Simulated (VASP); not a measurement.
Input of a VASP 6.6.1 run:

File INCAR:

```
SYSTEM = LaP
PREC = Accurate
ENCUT = 600
EDIFF = 1E-7
ISMEAR = -1
SIGMA = 0.05
LREAL = .False.
LASPH = .True.
NELM = 80
ALGO = Normal
ISIF = 3
LWAVE = .False.
LCHARG = .False.
GGA = PS
IBRION = 2
NSW = 60
EDIFFG = -0.02
```

KPOINTS

```
regular mesh
0
Gamma
  8 8 8
  0 0 0
```

The input POSCAR:

```
LaP
1.0
    0.0000000000      3.0125000000      3.0125000000
    3.0125000000      0.0000000000      3.0125000000
    3.0125000000      3.0125000000      0.0000000000
La P
1 1
Direct
    0.0000000000      0.0000000000      0.0000000000
    0.5000000000      0.5000000000      0.5000000000
```

Potentials or basis: VASP PAW PBE potentials, release 64 (La, P).

Command:

```console
$ cat potpaw_PBE.64/La/POTCAR potpaw_PBE.64/P/POTCAR > POTCAR
$ mpirun -np 1 vasp_std > vasp.out
```

(1) Predict the relaxed volume.

(2) Predict the space group after relaxing (to 0.05 Å).

(3) What does it give for the relaxed cell?

Answers

(1) 26.69 Å³/atom.

(2) Fm-3m (No. 225).

(3) a = 4.227 Å, b = 4.227 Å, c = 4.227 Å, α = 60.00°, β = 60.00°, γ = 60.00°.

Caveat: the PAW data sets were made with another functional, which shifts forces and pressure a little.

Time and hardware: the PBEsol cell relaxation behind this (2 atoms in its input) needed 2.2 min on one MPI rank of AMD EPYC 7R43 (Zen 3). The host was shared, so the time is rough.
